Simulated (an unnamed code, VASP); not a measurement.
# SiO2 in two plane-wave programs

Wanted: the spread between two codes on one cell, functional and k mesh. The cell is taken from a series of runs on this material, whose earlier steps may have relaxed, scaled, displaced or heated it; both programs get it as it stands.

Main program and level: unnamed code; plane waves, with VASP 6.6.1 beside it; PBEsol.

**1. Set-up**

The structure is trigonal, space group R32 (No. 155). Conventional cell: a = 7.996 Å, b = 7.996 Å, c = 7.863 Å, α = 90.00°, β = 90.00°, γ = 120.00°. Nearest to Si lie 4 O at 1.62 to 1.63 Å. Nearest to O lie 2 Si at 1.63 Å. O has 2 Si at 1.62 Å nearest. Farther neighbours and most contacts between anions are not listed.

Structure file:

```xyz
9
Lattice="3.9981 2.3083 2.6210 -3.9981 2.3083 2.6210 0.0000 -4.6166 2.6210" Properties=species:S:1:pos:R:3 pbc="T T T"
Si    1.7176    0.0000    3.9314
Si   -0.8588    1.4875    3.9314
Si   -0.8588   -1.4875    3.9314
O    -1.5274    0.0000    3.9314
O     0.7637   -1.3228    3.9314
O     0.7637    1.3228    3.9314
O    -1.3338   -2.3064    2.6210
O     2.6643   -0.0019    2.6210
O    -1.3305    2.3083    2.6210
```

**2. VASP: zone-centre phonons, PBEsol**

Second derivatives magnify differences that forces hide, and they need a tight electronic threshold.

Lines of VASP's logs that name or quote its potential files are left out.

Contents of INCAR:

```
SYSTEM = SiO2
PREC = Accurate
ENCUT = 600
EDIFF = 1E-08
NELM = 120
ISMEAR = 0
SIGMA = 0.01
LREAL = .FALSE.
ALGO = Normal
GGA = PS
NBANDS = 33
LORBIT = 11
LWAVE = .FALSE.
LCHARG = .FALSE.
ISIF = 2
IBRION = 8
LEPSILON = .TRUE.
LASPH = .TRUE.
GGA_COMPAT = .FALSE.
EFERMI = MIDGAP
KPAR = 2
```

Contents of POSCAR:

```
SiO2
1.0
    3.9981187446      2.3083149334      2.6209611049
   -3.9981187446      2.3083149334      2.6209611049
    0.0000000000     -4.6166298669      2.6209611049
Si O
3 6
Direct
    0.7148028519      0.2851971481      0.5000000000
    0.5000000000      0.7148028519      0.2851971481
    0.2851971481      0.5000000000      0.7148028519
    0.3089790329      0.6910209671      0.5000000000
    0.5000000000      0.3089790329      0.6910209671
    0.6910209671      0.5000000000      0.3089790329
    0.0000000000      0.3336046859      0.6663953141
    0.6663953141      0.0000000000      0.3336046859
    0.3336046859      0.6663953141      0.0000000000
```

Contents of KPOINTS:

```
Automatic mesh
0
Gamma
6 6 6
0 0 0
```

PAW data sets: Si and O (PBE family, release 64).

Command:

```console
$ mpirun -np 2 vasp_std
```

Numbers of over 12 decimals in the logs are rounded to 6 here.

The program printed:

```text
[banner, memory and clock lines left out]
running    2 mpi-ranks, on    1 nodes
 distrk:  each k-point on    1 cores,    2 groups
 distr:  one band on    1 cores,    1 groups

 POSCAR found type information on POSCAR SiO
 POSCAR found :  2 types and       9 ions
|                                                                             |
|               ----> ADVICE to this user running VASP <----                  |
|                                                                             |
|     You enforced a specific xc type in the INCAR file but a different       |
|     [... a line on the potential file left out ...]
|     I HOPE YOU KNOW WHAT YOU ARE DOING!                                     |
|                                                                             |

 LDA part: xc-table for (Slater+PW92), standard interpolation
 POSCAR, INCAR and KPOINTS ok, starting setup
 FFT: planning ... GRIDC
 FFT: planning ... GRID_SOFT
 FFT: planning ... GRID
 WAVECAR not read
 entering main loop
       N       E                     dE             d eps       ncg     rms          rms(c)
DAV:   1     0.338725295933E+03    0.33873E+03   -0.25906E+04  2112   0.146E+03
DAV:   2    -0.544486465794E+02   -0.39317E+03   -0.37711E+03  2809   0.317E+02
DAV:   3    -0.822843876838E+02   -0.27836E+02   -0.27697E+02  2638   0.911E+01
DAV:   4    -0.826760081580E+02   -0.39162E+00   -0.39105E+00  2663   0.119E+01
DAV:   5    -0.826833816806E+02   -0.73735E-02   -0.73708E-02  2640   0.160E+00    0.244E+01
DAV:   6    -0.739588246360E+02    0.87246E+01   -0.33407E+01  2410   0.304E+01    0.120E+01
DAV:   7    -0.738553249857E+02    0.10350E+00   -0.93426E-01  2702   0.478E+00    0.446E+00
DAV:   8    -0.738051612198E+02    0.50164E-01   -0.57770E-02  2672   0.180E+00    0.152E+00
DAV:   9    -0.738096910213E+02   -0.45298E-02   -0.24510E-02  2630   0.107E+00    0.357E-01
DAV:  10    -0.738154567924E+02   -0.57658E-02   -0.45448E-03  2368   0.353E-01    0.110E-01
DAV:  11    -0.738163292597E+02   -0.87247E-03   -0.15996E-03  2560   0.254E-01    0.560E-02
DAV:  12    -0.738163577293E+02   -0.28470E-04   -0.12904E-04  2656   0.688E-02    0.347E-02
DAV:  13    -0.738163865992E+02   -0.28870E-04   -0.62440E-05  2520   0.485E-02    0.140E-02
DAV:  14    -0.738163864650E+02    0.13416E-06   -0.12657E-05  2680   0.232E-02    0.315E-03
DAV:  15    -0.738163872062E+02   -0.74120E-06   -0.21194E-06  2616   0.974E-03    0.179E-03
DAV:  16    -0.738163873182E+02   -0.11195E-06   -0.23865E-07  2680   0.394E-03    0.566E-04
DAV:  17    -0.738163873358E+02   -0.17634E-07   -0.36207E-08  2600   0.120E-03    0.290E-04
DAV:  18    -0.738163873442E+02   -0.83928E-08   -0.19840E-09  1912   0.375E-04
   1 F= -.73816387E+02 E0= -.73816387E+02  d E =0.000000E+00
 Linear response reoptimize wavefunctions to high precision
DAV:   1    -0.738163873484E+02   -0.42128E-08   -0.69311E-10  1912   0.162E-04
DAV:   2    -0.738163873484E+02   -0.27285E-10   -0.88556E-11  1912   0.530E-05
 Linear response G [H, r] |phi>, progress :
  Direction:   1
       N       E                     dE             d eps       ncg     rms
RMM:   1    -0.181293315793E+03   -0.18129E+03    0.19634E+02  4848   0.968E+01
RMM:   2    -0.170194655912E+03    0.11099E+02   -0.11627E+01  3727   0.184E+01
RMM:   3    -0.170304144692E+03   -0.10949E+00   -0.23750E-01  3897   0.244E+00
RMM:   4    -0.170309943676E+03   -0.57990E-02   -0.48535E-03  4002   0.407E-01
RMM:   5    -0.170310254821E+03   -0.31115E-03    0.72755E-06  4010   0.793E-02
RMM:   6    -0.170310293189E+03   -0.38367E-04   -0.21013E-06  4048   0.226E-02
RMM:   7    -0.170310298766E+03   -0.55773E-05   -0.45734E-05  4108   0.146E-02
RMM:   8    -0.170310300600E+03   -0.18344E-05   -0.64478E-05  4124   0.136E-02
RMM:   9    -0.170310301234E+03   -0.63375E-06   -0.25725E-05  4136   0.135E-02
RMM:  10    -0.170310300268E+03    0.96661E-06   -0.67975E-05  4123   0.135E-02
 Linear response G [H, r] |phi>, progress :
  Direction:   2
       N       E                     dE             d eps       ncg     rms
RMM:   1    -0.182351188592E+03   -0.18235E+03    0.19246E+02  4745   0.969E+01
RMM:   2    -0.175053377508E+03    0.72978E+01   -0.10818E+01  3679   0.183E+01
RMM:   3    -0.175167188260E+03   -0.11381E+00   -0.22339E-01  3850   0.236E+00
RMM:   4    -0.175172430913E+03   -0.52427E-02   -0.74065E-03  4007   0.423E-01
RMM:   5    -0.175172595139E+03   -0.16423E-03   -0.37588E-04  4024   0.801E-02
RMM:   6    -0.175172607624E+03   -0.12485E-04   -0.12130E-04  4056   0.222E-02
RMM:   7    -0.175172608049E+03   -0.42512E-06   -0.11257E-04  4096   0.138E-02
RMM:   8    -0.175172607791E+03    0.25884E-06   -0.10928E-04  4118   0.128E-02
RMM:   9    -0.175172607815E+03   -0.24194E-07   -0.11902E-04  4130   0.126E-02
RMM:  10    -0.175172607772E+03    0.43070E-07   -0.15277E-04  4117   0.126E-02
[...]
RMM:   9    -0.243505151412E-01   -0.54260E-06    0.26843E-07 13815   0.858E-04    0.274E-04
RMM:  10    -0.243512636870E-01   -0.74855E-06    0.44447E-07 13466   0.463E-04    0.645E-05
RMM:  11    -0.243511327383E-01    0.13095E-06   -0.24156E-07 14056   0.165E-04    0.211E-05
RMM:  12    -0.243511143402E-01    0.18398E-07    0.20754E-07 14095   0.122E-04    0.966E-06
RMM:  13    -0.243511089963E-01    0.53439E-08    0.25086E-07 14317   0.109E-04    0.394E-06
[...]
RMM:   4    -0.376306516491E+00   -0.21248E-02   -0.32543E-03 13553   0.216E-01    0.619E-02
RMM:   5    -0.376009052971E+00    0.29746E-03   -0.17840E-04 13243   0.592E-02    0.108E-02
RMM:   6    -0.376175725489E+00   -0.16667E-03   -0.24271E-05 13906   0.189E-02    0.387E-03
RMM:   7    -0.376133811300E+00    0.41914E-04   -0.11899E-06 13778   0.484E-03    0.129E-03
RMM:   8    -0.376142522391E+00   -0.87111E-05   -0.11648E-07 14030   0.154E-03    0.478E-04
RMM:   9    -0.376142594056E+00   -0.71666E-07   -0.14373E-07 13698   0.914E-04    0.267E-04
RMM:  10    -0.376143947403E+00   -0.13533E-05   -0.58484E-07 13903   0.495E-04    0.613E-05
RMM:  11    -0.376143774050E+00    0.17335E-06   -0.18413E-06 14008   0.390E-04    0.287E-05
RMM:  12    -0.376144077465E+00   -0.30342E-06   -0.16946E-07 14188   0.373E-04    0.891E-06
RMM:  13    -0.376144086563E+00   -0.90971E-08    0.77347E-09 14494   0.358E-04    0.500E-06
 first order change of Fermi-energy  -0.17101E-04
 force on displaced ion       4 direction 2 :   0.012 -50.787  -0.435
 Born effective charge ion    4 direction 2 :  -0.000  -2.437  -0.096
 Linear response progress:
  Degree of freedom:   6/  8
       N       E                     dE             d eps       ncg     rms          rms(c)
RMM:   1    -0.373722507396E+00   -0.37372E+00    0.23546E-01 14026   0.288E+00
RMM:   2    -0.368604768978E+00    0.51177E-02   -0.66036E-03 12455   0.376E-01    0.153E-01
RMM:   3    -0.369780520265E+00   -0.11758E-02   -0.87473E-04 12568   0.135E-01    0.780E-02
RMM:   4    -0.371446993166E+00   -0.16665E-02   -0.66830E-04 12166   0.117E-01    0.156E-02
RMM:   5    -0.371464301561E+00   -0.17308E-04   -0.37817E-05 13245   0.259E-02    0.430E-03
RMM:   6    -0.371433898839E+00    0.30403E-04   -0.13326E-06 13790   0.592E-03    0.114E-03
RMM:   7    -0.371451813401E+00   -0.17915E-04   -0.22768E-07 13488   0.166E-03    0.511E-04
RMM:   8    -0.371446786915E+00    0.50265E-05   -0.11221E-07 13230   0.957E-04    0.132E-04
RMM:   9    -0.371447290629E+00   -0.50371E-06   -0.10412E-07 13964   0.400E-04    0.800E-05
RMM:  10    -0.371447640008E+00   -0.34938E-06   -0.15235E-07 13614   0.377E-04    0.183E-05
RMM:  11    -0.371447848577E+00   -0.20857E-06   -0.40420E-07 14190   0.330E-04    0.796E-06
RMM:  12    -0.371447740732E+00    0.10785E-06   -0.11067E-07 14405   0.325E-04    0.354E-06
RMM:  13    -0.371447742317E+00   -0.15849E-08   -0.14472E-07 14600   0.323E-04    0.141E-06
RMM:  14    -0.371447738288E+00    0.40294E-08   -0.17191E-07 14933   0.321E-04    0.476E-07
RMM:  15    -0.371447739547E+00   -0.12597E-08   -0.12907E-07 15180   0.320E-04    0.337E-07
RMM:  16    -0.371447737802E+00    0.17450E-08   -0.12056E-07 15526   0.319E-04    0.149E-07
RMM:  17    -0.371447738586E+00   -0.78394E-09   -0.10868E-07 15736   0.318E-04    0.111E-07
RMM:  18    -0.371447738116E+00    0.47027E-09   -0.11362E-07 16048   0.318E-04    0.895E-08
 first order change of Fermi-energy   0.15748E-04
 force on displaced ion       4 direction 3 :   0.001  -0.437  -4.714
 Born effective charge ion    4 direction 3 :  -0.000  -0.002  -0.971
 Linear response progress:
  Degree of freedom:   7/  8
       N       E                     dE             d eps       ncg     rms          rms(c)
RMM:   1    -0.377199263732E+00   -0.37720E+00    0.30494E-01 14639   0.297E+00
RMM:   2    -0.370060352851E+00    0.71389E-02   -0.86810E-03 12597   0.451E-01    0.244E-01
RMM:   3    -0.370985327170E+00   -0.92497E-03   -0.16838E-03 12696   0.183E-01    0.130E-01
RMM:   4    -0.372707733831E+00   -0.17224E-02   -0.11351E-03 12710   0.145E-01    0.349E-02
RMM:   5    -0.372823086911E+00   -0.11535E-03   -0.49376E-05 13729   0.313E-02    0.132E-02
RMM:   6    -0.372804548234E+00    0.18539E-04   -0.44848E-06 13641   0.948E-03    0.215E-03
RMM:   7    -0.372813392435E+00   -0.88442E-05   -0.32812E-07 13913   0.248E-03    0.108E-03
RMM:   8    -0.372804494537E+00    0.88979E-05   -0.13338E-07 12823   0.145E-03    0.304E-04
RMM:   9    -0.372805030477E+00   -0.53594E-06   -0.68454E-08 13649   0.641E-04    0.124E-04
RMM:  10    -0.372805046303E+00   -0.15826E-07   -0.28178E-08 13547   0.497E-04    0.407E-05
RMM:  11    -0.372805214899E+00   -0.16860E-06    0.12569E-07 14082   0.386E-04    0.214E-05
RMM:  12    -0.372805130320E+00    0.84579E-07    0.13006E-07 14076   0.378E-04    0.593E-06
RMM:  13    -0.372805134328E+00   -0.40083E-08    0.25664E-08 14472   0.371E-04    0.222E-06
 first order change of Fermi-energy   0.38126E-01
 force on displaced ion       7 direction 1 : -17.128  -4.138 -21.065
 Born effective charge ion    7 direction 1 :  -1.449  -0.273  -0.786
 Linear response progress:
  Degree of freedom:   8/  8
       N       E                     dE             d eps       ncg     rms          rms(c)
RMM:   1    -0.381754943180E+00   -0.38175E+00    0.46762E-01 14176   0.308E+00
RMM:   2    -0.374541137370E+00    0.72138E-02   -0.12046E-02 12800   0.524E-01    0.358E-01
RMM:   3    -0.374760080836E+00   -0.21894E-03   -0.29252E-03 12464   0.238E-01    0.197E-01
RMM:   4    -0.376858774493E+00   -0.20987E-02   -0.30869E-03 13623   0.207E-01    0.581E-02
RMM:   5    -0.376603226565E+00    0.25555E-03   -0.15167E-04 13176   0.557E-02    0.110E-02
RMM:   6    -0.376752133298E+00   -0.14891E-03   -0.22427E-05 14044   0.184E-02    0.356E-03
RMM:   7    -0.376715330814E+00    0.36802E-04   -0.74130E-07 13824   0.406E-03    0.140E-03
RMM:   8    -0.376717489266E+00   -0.21585E-05   -0.14819E-07 13977   0.136E-03    0.433E-04
RMM:   9    -0.376718448127E+00   -0.95886E-06   -0.33690E-08 13619   0.727E-04    0.139E-04
RMM:  10    -0.376719263640E+00   -0.81551E-06   -0.13337E-08 14040   0.418E-04    0.576E-05
RMM:  11    -0.376719194642E+00    0.68998E-07    0.87559E-09 13976   0.363E-04    0.220E-05
RMM:  12    -0.376719322986E+00   -0.12834E-06    0.16476E-07 14342   0.344E-04    0.510E-06
RMM:  13    -0.376719293684E+00    0.29301E-07   -0.43110E-08 14412   0.340E-04    0.248E-06
RMM:  14    -0.376719288203E+00    0.54815E-08    0.15744E-07 14706   0.339E-04    0.127E-06
RMM:  15    -0.376719275459E+00    0.12744E-07    0.25333E-08 14967   0.337E-04    0.596E-07
RMM:  16    -0.376719277274E+00   -0.18147E-08   -0.27107E-08 15288   0.335E-04    0.327E-07
 first order change of Fermi-energy   0.18551E-04
 force on displaced ion       7 direction 3 : -21.066 -12.164 -44.144
 Born effective charge ion    7 direction 3 :  -0.880  -0.508  -2.348
 Born effective charges drift removed
 Linear response finished
```

(Part 1 of 3 ends here.)

[Lines on the potential files, build, host, timing and source positions are cut from VASP's logs without a mark.]

[Logs are printed without paths, hosts, clocks, repeated set-up lines and the standing remarks that a program may print on its own settings, such as how far it seeks lower states.]

[Hosts, paths, dates, database ids (printed as entryN), source tags and the programs' standing remarks are cut or masked in the printed files.]

[VASP runs that did not converge can be left out without a line of their own.]
